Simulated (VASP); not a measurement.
# Ba2NCl (R-3m) in VASP: single point with PBEsol

Aim: the single point of Ba2NCl with PBEsol.

All numbers are computed with VASP 6.6.1; they aren't measurements. Logs are shortened: lines on timing, memory, paths and dates and some standing lists are left out, and cuts for length are marked.

### 1 Starting point

The structure is trigonal, space group R-3m (No. 166). The conventional cell has a = 4.132 Å, b = 4.132 Å, c = 22.944 Å, α = 90.00°, β = 90.00°, γ = 120.00°. Ba (site symmetry 3m) is surrounded by 3 N at 2.81 Å. Around N (site symmetry -3m) lie 6 Ba at 2.81 Å. Around Cl (site symmetry -3m) lie 6 Ba at 3.34 Å.

The cell comes from a database or a generator and needn't be the stable form of this composition.

### 2 Single point, PBEsol

Input file INCAR:

```
SYSTEM = Ba2NCl
PREC = Accurate
ENCUT = 520
EDIFF = 1E-6
ISMEAR = 0
SIGMA = 0.1
LREAL = .FALSE.
LASPH = .TRUE.
NELM = 100
ALGO = Fast
ISIF = 2
LWAVE = .FALSE.
LCHARG = .TRUE.
GGA = PS
LELF = .TRUE.
LVHAR = .TRUE.
NBANDS = 24
```

Input file KPOINTS:

```
regular mesh
0
G
  6 6 6
  0 0 0
```

Input file POSCAR:

```
Ba2NCl
1.0
    2.0661315993      1.1928816350      7.6479414800
   -2.0661315993      1.1928816350      7.6479414800
    0.0000000000     -2.3857632701      7.6479414800
Ba N Cl
2 1 1
Direct
    0.2314558200      0.2314558200      0.2314558200
    0.7685441800      0.7685441800      0.7685441800
    0.5000000000      0.5000000000      0.5000000000
    0.0000000000      0.0000000000      0.0000000000
```

Potentials or basis: VASP PAW PBE potentials, release 64 (Ba_sv, N, Cl).

On the command line:

```sh
> cat potpaw_PBE.64/Ba_sv/POTCAR potpaw_PBE.64/N/POTCAR potpaw_PBE.64/Cl/POTCAR > POTCAR
> mpirun -np 1 vasp_std > vasp.out
```

OUTCAR:

```text
SYSTEM = Ba2NCl
   PREC = Accurate
   ENCUT = 520
   EDIFF = 1E-6
   ISMEAR = 0
   LREAL = .FALSE.
   LASPH = .TRUE.
   NELM = 100
   ISIF = 2
   GGA = PS

 ion  position               nearest neighbor table
   1  0.231  0.231  0.231-   3 2.81   3 2.81   3 2.81   4 3.34   4 3.34   4 3.34   2 3.81   2 3.81
                             2 3.81
   2  0.769  0.769  0.769-   3 2.81   3 2.81   3 2.81   4 3.34   4 3.34   4 3.34   1 3.81   1 3.81
                             1 3.81
   3  0.500  0.500  0.500-   1 2.81   1 2.81   2 2.81   2 2.81   1 2.81   2 2.81
   4  0.000  0.000  0.000-   2 3.34   2 3.34   1 3.34   1 3.34   2 3.34   1 3.34

  LATTYP: Found a trigonal (rhomboedric) cell.
 ALAT       =     8.0114215507
 COS(alpha) =     0.8669769851

  Lattice vectors:

 A1 = (   2.0661315993,   1.1928816350,   7.6479414800)
 A2 = (  -2.0661315993,   1.1928816350,   7.6479414800)
 A3 = (   0.0000000000,  -2.3857632701,   7.6479414800)

Analysis of symmetry for initial positions (statically):
=====================================================================
 Subroutine PRICEL returns:
 Original cell was already a primitive cell.

 Routine SETGRP: Setting up the symmetry group for a
 trigonal (rhombohedral) supercell.

 Subroutine GETGRP returns: Found 12 space group operations
 (whereof 12 operations were pure point group operations)
 out of a pool of 12 trial point group operations.

The static configuration has the point symmetry D_3d.

Analysis of symmetry for dynamics (positions and initial velocities):
=====================================================================
 Subroutine PRICEL returns:
 Original cell was already a primitive cell.

 Routine SETGRP: Setting up the symmetry group for a
 trigonal (rhombohedral) supercell.

 Subroutine GETGRP returns: Found 12 space group operations
 (whereof 12 operations were pure point group operations)
 out of a pool of 12 trial point group operations.

The dynamic configuration has the point symmetry D_3d.

 Subroutine INISYM returns: Found 12 space group operations
 (whereof 12 operations are pure point group operations),
 and found     1 'primitive' translations

----------------------------------------------------------------------------------------

                                     Primitive cell

  volume of cell :     113.0970

  direct lattice vectors                    reciprocal lattice vectors
     2.066131599  1.192881635  7.647941480     0.241998138  0.139717690  0.043584713
[... 91 lines left out ...]
   LREAL  =      F    real-space projection
   EDIFFG = 0.1E-04   stopping-criterion for IOM
   NSW    =      0    number of steps for IOM
   IBRION =     -1    ionic relax: 0-MD 1-quasi-New 2-CG
   NFREE  =      0    steps in history (QN), initial steepest desc. (CG)
   ISIF   =      2    stress and relaxation
   ISYM   =      2    0-nonsym 1-usesym 2-fastsym
   POTIM  = 0.5000    time-step for ionic-motion
   TEBEG  =    0.0;   TEEND  =   0.0 temperature during run
   PSTRESS=    0.0 pullay stress
   NELECT =      32.0000    total number of electrons
   NUPDOWN=      -1.0000    fix difference up-down
   EMIN   =  10.00;   EMAX   =-10.00  energy-range for DOS
   EFERMI =   0.00;   METHOD = LEGACY
   ISMEAR =     0;   SIGMA  =   0.10  broadening in eV -4-tet -1-fermi 0-gaus
   EFERMI_NEDOS =   21; number of points for ismear=-14 and -15
   IALGO  =     68    algorithm
   IMIX   =      4    mixing-type and parameters
     AMIX     =   0.40;   BMIX     =  1.00
     AMIX_MAG =   1.60;   BMIX_MAG =  1.00
  volume/ion in A,a.u.               =      28.27       190.80
  Fermi-wavevector in a.u.,A,eV,Ry     =   1.074751  2.030985 15.715944  1.155089
  Thomas-Fermi vector in A             =   2.210588
   LORBIT       =      0    0 simple, 1 ext, 2 COOP (PROOUT), +10 PAW based schemes
   GGA     = PS    functional components
   LHFCALC =     F    Hartree Fock is set to
   AEXX    =    0.0000 exact exchange contribution
   IVDW    =     0    specifies the selected vdW correction
   LEPSILON=     F    determine dielectric tensor
   LRPA    =     F    only Hartree local field effects (RPA)
 non-spin polarized calculation
 RMM-DIIS sequential band-by-band and
 Gauss-broadening in eV      SIGMA  =   0.10
  energy-cutoff  :      520.00
  volume of cell :      113.10
 maximum number of plane-waves:      3077
   NGX = 29   NGY = 29   NGZ = 29

 number of electron      32.0000002 magnetization

 Free energy of the ion-electron system (eV)
  ---------------------------------------------------
  ext. energy  EPLUGINS =         0.00000000
  ---------------------------------------------------
  free energy    TOTEN  =       -20.26948999 eV

  energy without entropy =      -20.26948999  energy(sigma->0) =      -20.26948999

 E-fermi :   2.9610     XC(G=0):  -9.0046

 val. band max:        2.5011092068   @ k =   0.5000   0.5000   0.0000
 cond. band min:       3.5170711080   @ k =   0.5000   0.5000   0.0000
 fundamental gap:      1.0159619012
 Fermi energy:         2.9610471258

 k-point     1 :       0.0000    0.0000    0.0000
  band No.  band energies     occupation
      1     -24.5233      2.00000
      2     -24.3743      2.00000
      3     -13.5307      2.00000
      4     -10.5738      2.00000
      5      -9.3995      2.00000
      6      -9.3955      2.00000
[... 637 lines left out ...]
     23       8.6982      0.00000
     24       8.8105      0.00000

 [... further k-points ...]

------------------------ aborting loop because EDIFF is reached ----------------------------------------

  FORCE on cell =-STRESS in cart. coord.  units (eV):
  Direction    XX          YY          ZZ          XY          YZ          ZX
  --------------------------------------------------------------------------------------
  -------------------------------------------------------------------------------------
  Total       -1.0838212     -1.0838212     -1.1019686      0.0000000      0.0000000      0.0000000
  in kB      -15.3538420    -15.3538420    -15.6109261      0.0000000      0.0000000      0.0000000
  external PRESSURE =     -15.4395367 kB  Pullay stress =       0.0000000 kB

 VOLUME and BASIS-vectors are now :
 -----------------------------------------------------------------------------
  energy-cutoff  :      520.00
  volume of cell :      113.10
      direct lattice vectors                 reciprocal lattice vectors
     2.066131599  1.192881635  7.647941480     0.241998138  0.139717690  0.043584713
    -2.066131599  1.192881635  7.647941480    -0.241998138  0.139717690  0.043584713
     0.000000000 -2.385763270  7.647941480     0.000000000 -0.279435380  0.043584713

 POSITION                                       TOTAL-FORCE (eV/Angst)
 -----------------------------------------------------------------------------------
      0.00000     -0.00000      5.31048        -0.000000      0.000000     -0.046378
      0.00000     -0.00000     17.63334        -0.000000     -0.000000      0.046378
      0.00000     -0.00000     11.47191         0.000000      0.000000      0.000000
      0.00000      0.00000      0.00000        -0.000000      0.000000     -0.000000
 -----------------------------------------------------------------------------------
    total drift:                                0.000000      0.000000      0.000000

  FREE ENERGIE OF THE ION-ELECTRON SYSTEM (eV)
  ---------------------------------------------------
  free  energy   TOTEN  =       -20.2694899936 eV

  energy  without entropy=      -20.2694899936  energy(sigma->0) =      -20.26948999
```

stdout:

```text
POSCAR found type information on POSCAR BaN Cl
 POSCAR found :  3 types and       4 ions
 scaLAPACK will be used
 -----------------------------------------------------------------------------
|                                                                             |
|                                                                             |
|     You enforced a specific xc type in the INCAR file but a different       |
|     I HOPE YOU KNOW WHAT YOU ARE DOING!                                     |
|                                                                             |
 -----------------------------------------------------------------------------

 LDA part: xc-table for (Slater+PW92), standard interpolation
 POSCAR, INCAR and KPOINTS ok, starting setup
 FFT: planning ... GRIDC
 FFT: planning ... GRID_SOFT
 FFT: planning ... GRID
 WAVECAR not read
 entering main loop
WARNING in EDDRMM: call to ZHEGV failed, returncode =   8  4     18
WARNING in EDDRMM: call to ZHEGV failed, returncode =   6  3     17
```

Run time: 8 min. Hardware: 1 thread of Intel Xeon Platinum 8175M at 2.50GHz (Skylake/Cascade Lake), shared host; peak memory 0.51 GiB.

What came out:

- Free energy: -20.2695 eV
- Pressure: -1.5 GPa
- Largest force: 0.046 eV/Å
- Band gap on the k mesh: 1.02 eV, direct

Forces in eV/Å, atoms in the order of the input:
```
Ba   0.000  0.000 -0.046
Ba   0.000  0.000  0.046
N    0.000  0.000  0.000
Cl   0.000  0.000  0.000
```

Caveat: the PAW data sets were made with another functional, which shifts forces and pressure a little; spin-orbit coupling is left out, which moves the levels of the heavy elements. A k mesh can miss the band edges.
